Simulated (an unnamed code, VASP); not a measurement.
# KSrYWO6 in two plane-wave programs, part 2 of 2

Aim: how closely do two programs agree when they are given the same cell, functional and k mesh? The cell is taken from a series of runs on this material, whose earlier steps may have relaxed, scaled, displaced or heated it; both programs get it as it stands.

VASP 6.6.1 and the unnamed code.

So far: The starting structure; VASP: single point, HSE06.

### Step 3. The unnamed code: single point, HSE06

Level of this step: the unnamed code beside VASP: Kohn-Sham DFT, plane waves, HSE06 (unnamed code).

The unnamed code runs on its PAW soft_1 files.

The same cell, functional and mesh now go to the unnamed code, which takes its cutoff from its data sets.

The input, input.yaml:

```yaml
crystal:
  lattice:
    - [0.0, 4.2563938319, 4.19349146]
    - [4.2563938319, 0.0, 4.19349146]
    - [4.2563938319, 4.2563938319, 0.0]
  atoms:
    - { symbol: K, position: [0.25, 0.25, 0.25] }
    - { symbol: Sr, position: [0.75, 0.75, 0.75] }
    - { symbol: "Y", position: [0.5, 0.5, 0.5] }
    - { symbol: W, position: [0.0, 0.0, 0.0] }
    - { symbol: O, position: [0.7699905306, 0.2300094694, 0.2300094694] }
    - { symbol: O, position: [0.2300094694, 0.7699905306, 0.7699905306] }
    - { symbol: O, position: [0.7684400749, 0.7684400749, 0.2315599251] }
    - { symbol: O, position: [0.2315599251, 0.2315599251, 0.7684400749] }
    - { symbol: O, position: [0.2300094694, 0.7699905306, 0.2300094694] }
    - { symbol: O, position: [0.7699905306, 0.2300094694, 0.7699905306] }
kpoints:
  mp_grid: { grid: [4, 4, 4] }
  band_path:
    path:
      - [0.0, 0.0, 0.0]
      - [-0.5, -0.5, 0.0]
      - [-0.375, -0.375, 0.25]
      - [-0.375, 0.0, 0.375]
      - [0.0, 0.0, 0.5]
      - [-0.5, -0.25, 0.25]
      - [-0.2, -0.2, 0.0]
    npoints: 1
hamiltonian:
  xc: hse06
  pseudopotentials: { kind: paw, paw: { folder: soft_1 } }
scf:
  occupations: { method: fixed }
  n_extra_bands: 7
output:
  eigenvalues: true
  write_density: true
  write_potential: true
  elf: true
  volumetric_format: npy
```

Run with:

```console
$ dft run input.yaml --threads 2 --pin off --max-ram 92160MiB --backend cuda --events-out ev --progress --plain --runs-dir out --devices 1 --max-vram 13GiB
```

Numbers of over 12 decimals in the logs are rounded to 6 here.

The log of the run:

```text
scf.n_extra_bands = 7 over 40 filled bands (N_el = 80.0): the run solves 47 bands
GPUs: using 1 of 1 available (devices: 1).
Engine: dft, x86_64-unknown-linux-gnu
Pseudopotentials: kind: paw
Pseudopotential: K, paw, valence charge 9, recommended cutoff 420 eV (normal), soft_1/K.paw
Pseudopotential: Sr, paw, valence charge 10, recommended cutoff 420 eV (normal), soft_1/Sr.paw
Pseudopotential: Y, paw, valence charge 11, recommended cutoff 420 eV (normal), soft_1/Y.paw
Pseudopotential: W, paw, valence charge 14, recommended cutoff 420 eV (normal), soft_1/W.paw
Pseudopotential: O, paw, valence charge 6, recommended cutoff 420 eV (normal), soft_1/O.paw
Functional definition: HSE06
  parameter a = 0.25
  parameter omega = 0.11/bohr
  exchange = pbe_x - a*pbe_x_sr(omega) + a*exact_x_sr(omega)
  correlation = pbe_c
davidson cushion auto → on  (no smearing: the cushion is to keep the highest requested band from converging to the state above it; pin scf.eigensolver.cushion to override)
device memory: the entry about to start is reckoned to put 2.0 GiB on a device that reports 50.3 GiB free (of which the cap on the GPU budget leaves the run 13.0 GiB)
GPU FFT provider: cuFFT
GPU libraries: cuBLAS 13.8.2, cuFFT 12.4.0, cuSOLVER 12.3.4
Crystal: 10 atoms, lattice volume = 151.946 Å³
Basis set: ecut = 420 eV, 2943 PW (Γ)
Bands: 47, of which v1, the nominal top of the filled ones, is band 40 counted from 1 (39 counted from 0)
Symmetry: 8 space group operations
Space group: I-4m2 (ITA 119), of the structure as read, at distance tolerance 5.3e-5 Å
k-points: 13 of 64 (time reversal used)
Non-local potential: K, projectors of the file, l = 0: 3, l = 1: 2, l = 2: 2
Non-local potential: Sr, projectors of the file, l = 0: 3, l = 1: 2, l = 2: 2
Non-local potential: Y, projectors of the file, l = 0: 3, l = 1: 2, l = 2: 2, l = 3: 1
Non-local potential: W, projectors of the file, l = 0: 3, l = 1: 2, l = 2: 2, l = 3: 1
Non-local potential: O, projectors of the file, l = 0: 2, l = 1: 2, l = 2: 1
PAW form: soft (Blöchl's): semilocal exchange-correlation on the pseudo side does not see the compensation charge
PAW frozen core: K, regenerated for the run's functional, and the local potential with it (the file was generated under x = pbe(κ = 0.804, μ = 0.219515), c = pbe(β = 0.066725))
PAW frozen core: Sr, regenerated for the run's functional, and the local potential with it (the file was generated under x = pbe(κ = 0.804, μ = 0.219515), c = pbe(β = 0.066725))
PAW frozen core: Y, regenerated for the run's functional, and the local potential with it (the file was generated under x = pbe(κ = 0.804, μ = 0.219515), c = pbe(β = 0.066725))
PAW frozen core: W, regenerated for the run's functional, and the local potential with it (the file was generated under x = pbe(κ = 0.804, μ = 0.219515), c = pbe(β = 0.066725))
PAW frozen core: O, regenerated for the run's functional, and the local potential with it (the file was generated under x = pbe(κ = 0.804, μ = 0.219515), c = pbe(β = 0.066725))
PAW one-centre angular grid: K, 110 points (default); XC on 64 Gauss nodes
PAW one-centre angular grid: Sr, 110 points (default); XC on 64 Gauss nodes
PAW one-centre angular grid: Y, 590 points (default); XC on 64 Gauss nodes
PAW one-centre angular grid: W, 590 points (default); XC on 64 Gauss nodes
PAW one-centre angular grid: O, 110 points (default); XC on 96 Gauss nodes
Initial density: superposition of atomic densities (chi_scale 0.1, normalization cell, long waves kept (reshape's long-wave potential 0.02 eV rms))
Initial wavefunctions: pseudopotential atomic-orbital guess
GPU buffer pool allocated for 72000 grid points (all kernels)
GPU transforms: local potential and band sums: pruned to the plane-wave sphere, on 40×40×45
Functional: x = pbe(κ = 0.804, μ = 0.219515), c = pbe(β = 0.066725), warm-up for x = pbe(κ = 0.804, μ = 0.219515) + 0.25 (exact − pbe) at short range (hse, ω = 0.207870 Å⁻¹), c = pbe(β = 0.066725); HSE06 as pw.x's `hse` composes it (authors' and Libxc's form: `xc: wpbeh`)
SCF iter   1: F=—  HF=-22739.829322 eV  |F-HF|=—  |Δ(HF+E_count)|=         —  Δρ=7.93e-2  dr2=2.60e1  ethr=1.00e-1  ⟨swp⟩=7.5  Hψ=1913  notcnv=0
preconditioner: auto → none  [insulator: Δε(μ)=3.023 eV  Ē_g=13.968 eV  n_scr=42 (ndim 8)  ℏωp=24.5 eV  f_vac=0.000]
SCF iter   2: F=—  HF=-22739.269113 eV  |F-HF|=—  |Δ(HF+E_count)|=   5.60e-1  Δρ=9.34e-2  dr2=3.49e1  ethr=3.24e-2  ⟨swp⟩=6.1  Hψ=1892  notcnv=0  defer=3
iter 3 solved again at ethr=1.39e-3 eV; its pass at ethr=3.24e-2 eV (dr2=1.11e0 eV) is discarded
SCF iter   3: F=—  HF=-22733.542734 eV  |F-HF|=—  |Δ(HF+E_count)|=    5.73e0  Δρ=2.57e-2  dr2=1.11e0  ethr=1.39e-3  ⟨swp⟩=4.9  Hψ=2957  notcnv=0  defer=2
SCF iter   4: F=—  HF=-22733.422896 eV  |F-HF|=—  |Δ(HF+E_count)|=   1.20e-1  Δρ=1.35e-2  dr2=1.24e-1  ethr=1.39e-3  ⟨swp⟩=3.6  Hψ=1492  notcnv=0  defer=2
SCF iter   5: F=—  HF=-22733.478831 eV  |F-HF|=—  |Δ(HF+E_count)|=   5.59e-2  Δρ=6.15e-3  dr2=7.00e-2  ethr=1.55e-4  ⟨swp⟩=4.5  Hψ=1819  notcnv=0  defer=1
SCF iter   6: F=—  HF=-22733.469812 eV  |F-HF|=—  |Δ(HF+E_count)|=   9.02e-3  Δρ=1.25e-3  dr2=1.04e-3  ethr=8.75e-5  ⟨swp⟩=3.2  Hψ=1458  notcnv=0
[...]
Initial density: handed on by an earlier stage of this run
Initial wavefunctions: those handed on with the density
GPU buffer pool allocated for 72000 grid points (all kernels)
GPU transforms: local potential and band sums: pruned to the plane-wave sphere, on 40×40×45
Functional: x = pbe(κ = 0.804, μ = 0.219515) + 0.25 (exact − pbe) at short range (hse, ω = 0.207870 Å⁻¹), c = pbe(β = 0.066725); HSE06 as pw.x's `hse` composes it (authors' and Libxc's form: `xc: wpbeh`)
Exchange kernel: α = 0.2500, screened, ω = 0.2079 Å⁻¹, Wigner–Seitz truncation, v(0) = 1046.6260 eV·Å³, q-mesh 4×4×4, nearest image of the exchange supercell L = 23.90 Å, pair-density grid 24×24×24, without the augmentation charges, whose exchange is taken in its separable form by FFT convolution over the k-point mesh (sized by the pseudopotential files, 36×36×36 at the most), smooth part of the exact exchange by density-matrix convolution in up to 5.13 GiB of GPU memory as planned if the GPU has room (build and FFT work areas not counted)
Frozen-core exchange: fock
SCF iter   1: F=—  HF=-22738.710185 eV  |F-HF|=—  |Δ(HF+E_count)|=         —  Δρ=1.25e-2  dr2=4.18e-1  ethr=4.96e-6  ⟨swp⟩=7.9  Hψ=3220  notcnv=0
preconditioner: auto → none  [insulator: Δε(μ)=4.153 eV  Ē_g=15.584 eV  n_scr=42 (ndim 8)  ℏωp=24.5 eV  f_vac=0.017]
SCF iter   2: F=—  HF=-22738.619838 eV  |F-HF|=—  |Δ(HF+E_count)|=   9.03e-2  Δρ=5.74e-3  dr2=9.08e-2  ethr=4.96e-6  ⟨swp⟩=5.0  Hψ=2220  notcnv=0
[...]
SCF iter   4: F=—  HF=-22738.629922 eV  |F-HF|=—  |Δ(HF+E_count)|=   6.48e-3  Δρ=1.51e-3  dr2=4.06e-3  ethr=4.96e-6  ⟨swp⟩=4.2  Hψ=2026  notcnv=0
SCF iter   5: F=—  HF=-22738.631556 eV  |F-HF|=—  |Δ(HF+E_count)|=   1.63e-3  Δρ=6.01e-4  dr2=4.18e-4  ethr=4.68e-6  ⟨swp⟩=4.4  Hψ=1640  notcnv=0
SCF iter   6: F=—  HF=-22738.631522 eV  |F-HF|=—  |Δ(HF+E_count)|=   3.44e-5  Δρ=2.92e-4  dr2=2.40e-4  ethr=3.97e-7  ⟨swp⟩=3.3  Hψ=1646  notcnv=0
SCF iter   7: F=—  HF=-22738.631837 eV  |F-HF|=—  |Δ(HF+E_count)|=   3.15e-4  Δρ=4.28e-4  dr2=3.43e-4  ethr=2.28e-7  ⟨swp⟩=5.3  Hψ=1686  notcnv=0
SCF iter   8: F=—  HF=-22738.631784 eV  |F-HF|=—  |Δ(HF+E_count)|=   5.38e-5  Δρ=1.92e-4  dr2=1.15e-4  ethr=2.28e-7  ⟨swp⟩=3.8  Hψ=1553  notcnv=0
SCF iter   9: F=-22738.631750 eV  HF=-22738.631757 eV  |F-HF|=6.65e-6  |Δ(HF+E_count)|=   2.69e-5  Δρ=5.20e-5  dr2=1.60e-5  ethr=1.33e-7  ⟨swp⟩=3.2  Hψ=1430  notcnv=0
SCF 2 stopped early in 9 iterations: F = -22738.631750 eV  dr2 = 1.60e-5
hybrid outer 1: dexx = +4.055e-2 eV, tail = 7.18e-5 eV
GPU FFT provider: cuFFT
GPU libraries: cuBLAS 13.8.2, cuFFT 12.4.0, cuSOLVER 12.3.4
GPU buffer pool allocated for 72000 grid points (all kernels)
GPU transforms: local potential and band sums: pruned to the plane-wave sphere, on 40×40×45
Exchange kernel: α = 0.2500, screened, ω = 0.2079 Å⁻¹, Wigner–Seitz truncation, v(0) = 1046.6260 eV·Å³, q-mesh 4×4×4, nearest image of the exchange supercell L = 23.90 Å, pair-density grid 24×24×24, without the augmentation charges, whose exchange is taken in its separable form by FFT convolution over the k-point mesh (sized by the pseudopotential files, 36×36×36 at the most), smooth part of the exact exchange by density-matrix convolution in up to 5.13 GiB of GPU memory as planned if the GPU has room (build and FFT work areas not counted)
Frozen-core exchange: fock
SCF iter   1: F=—  HF=-22738.631446 eV  |F-HF|=—  |Δ(HF+E_count)|=         —  Δρ=6.00e-5  dr2=3.08e-6  ethr=4.49e-7  ⟨swp⟩=4.7  Hψ=1523  notcnv=0
preconditioner: auto → none  [insulator: Δε(μ)=3.778 eV  Ē_g=15.429 eV  n_scr=42 (ndim 8)  ℏωp=24.5 eV  f_vac=0.021]
SCF iter   2: F=—  HF=-22738.631447 eV  |F-HF|=—  |Δ(HF+E_count)|=   1.39e-6  Δρ=3.61e-5  dr2=1.57e-6  ethr=3.47e-9  ⟨swp⟩=6.2  Hψ=2006  notcnv=0
iter 3 solved again at ethr=9.71e-11 eV; its pass at ethr=1.78e-9 eV (dr2=7.77e-8 eV) is discarded
SCF iter   3: F=-22738.631447 eV  HF=-22738.631447 eV  |F-HF|=2.26e-8  |Δ(HF+E_count)|=   3.14e-7  Δρ=1.23e-5  dr2=8.00e-8  ethr=9.71e-11  ⟨swp⟩=3.4  Hψ=3002  notcnv=0
eigensolver tolerance schedule: the retry pair's looser diagonalisation over-reported the residual by 0.12 of it (diagonalisation noise at 0.13 of the residual, at the tolerance the schedule requests for it); recorded, not acted on — ethr = c·dr2/N_el stays at c = 1.0e-1
SCF 3 converged in 3 iterations: F = -22738.631447 eV  dr2 = 8.00e-8
hybrid outer 2: dexx = +1.609e-6 eV, tail = 2.08e-7 eV, Δε = 4.27e-3 eV (about 2.36e-4 eV left of the loop's levels)
device memory: the entry about to start is reckoned to put 1.1 GiB on a device that reports 37.4 GiB free (of which the cap on the GPU budget leaves the run 13.0 GiB)
NSCF: frozen V_eff on 7 k-points
hybrid SCF converged: 2 outer / 12 inner (+7 warm-up), last move |dexx| = 1.61e-6 eV, tail = 2.08e-7 eV
Stability not checked: this state was not tested for a lower state beside it, because the functional holds exact exchange (a hybrid, or Hartree-Fock), whose exchange loop this test does not read (fock_operator; see scf.lower_state_search)
Free energy (F): -22738.631447 eV
Frozen-core exchange: fock
Harris-Foulkes:  -22738.631447 eV  (|F-HF|=2.26e-8)
Internal energy: -22738.631447 eV  (E = F + TS)
E sigma→0 (E₀):  -22738.631447 eV
Fermi energy:    6.424944 eV
--- Per-component energies (eV) ---
  E_band       = -700.460270
  E_kinetic    = 2225.542128
  E_local      = -5022.542592  (includes V_loc(G=0)·N_el)
  E_nonlocal   = 550.578692
  E_hartree    = 1766.142535
  E_xc         = -948.040275
  E_vxc        = -1037.457398  (∫ρ·V_xc dr)
  E_exx        = -230.526363  (= α·E_x^exact, valence–valence)
  E_paw        = -15851.017302  (= ΣΔE_a)
  E_vpaw       = -487.823587  (= ΣTr[D̂ρ^β])
  E_aug_tail   = 0.004681  (compensation charges beyond the density's cutoff)
  E_ewald      = -5224.795909
  E_core_change = -3.977043  (= ΣΔE_core)
  E_smearing   = -0.000000  (= −TS)
  E_closure    = -0.000000  (closes the sum)
  Σ components = -22738.631447   (vs F -22738.631447, Δ=-3.64e-12)
--- Band table (eV; the first three rows and the last of 13) ---
  k-point 0: bands = [... 36 lower, 5.7900, 6.4214, 6.4214, 6.4249, 10.2530, 10.2663, 10.2663, 12.5599, ... 3 higher]
  k-point 1: bands = [... 36 lower, 5.5353, 6.1860, 6.1862, 6.2944, 10.6333, 10.7435, 10.7579, 13.3258, ... 3 higher]
  k-point 2: bands = [... 36 lower, 5.6612, 5.9161, 5.9162, 6.1143, 11.0405, 11.2257, 11.2453, 13.7762, ... 3 higher]
  k-point 12: bands = [... 36 lower, 5.1934, 5.6358, 5.6358, 6.3814, 10.2025, 11.6987, 11.6987, 14.1910, ... 3 higher]
```

Wall time 41 s (1 × NVIDIA H100 80GB HBM3 (shared by up to 6 runs) with 2 threads of AMD EPYC 7R13 (Zen 3), shared host); peak memory 1.4 GiB.

Reading the cycles: dr2 is the Hartree energy of the density residual (eV), the measure of convergence; HF is the Harris–Foulkes estimate of the energy, which meets the free energy F at convergence.

### Step 4. Side by side

Known differences besides the potentials themselves: exact exchange at q = 0 is treated differently, which shows on coarse meshes; VASP keeps PBE cores, the unnamed code makes them for the functional; fixed occupations in the unnamed code, narrow Gaussian smearing in VASP; the data sets hold 80 valence electrons in the unnamed code (on its PAW soft_1 files) and 72 in VASP; the cutoff is 420 eV in the unnamed code and 520 eV in VASP; VASP takes a coarser grid for exact exchange (PRECFOCK = Fast). Total energies have different zeros and are not compared.

The two programs side by side:

```tsv
quantity	unnamed code	VASP	difference
gap on the k mesh (eV)	3.778	3.602	+0.176
```

A gap on the mesh is an upper bound, since the band edges may lie between its points; neither run holds spin-orbit coupling, which can move the band edges of a compound of W.

### Step 5. What came out

```yaml
difference_in_gap_on_the_k_mesh_single_point_hse06: 0.18 eV
```

The difference in gap on the k mesh is 0.18 eV (single point, HSE06), beyond the 0.08 eV picked in this series as the mark of a large difference. The data sets hold unlike numbers of valence electrons (80 in the unnamed code and 72 in VASP), so part of the differences may come from the potentials. What causes the difference of the single point, HSE06 pair stays open here. Such differences can come from data sets, numerical settings and the points named under the comparisons, not from the functional's error against experiment.

[Lines on the potential files, build, host, timing and source positions are cut from VASP's logs without a mark.]

[Logs are printed without paths, hosts, clocks, repeated set-up lines and the standing remarks that a program may print on its own settings, such as how far it seeks lower states.]

[Hosts, paths, dates, database ids (printed as entryN), source tags and the programs' standing remarks are cut or masked in the printed files.]

[VASP runs that did not converge can be left out without a line of their own.]
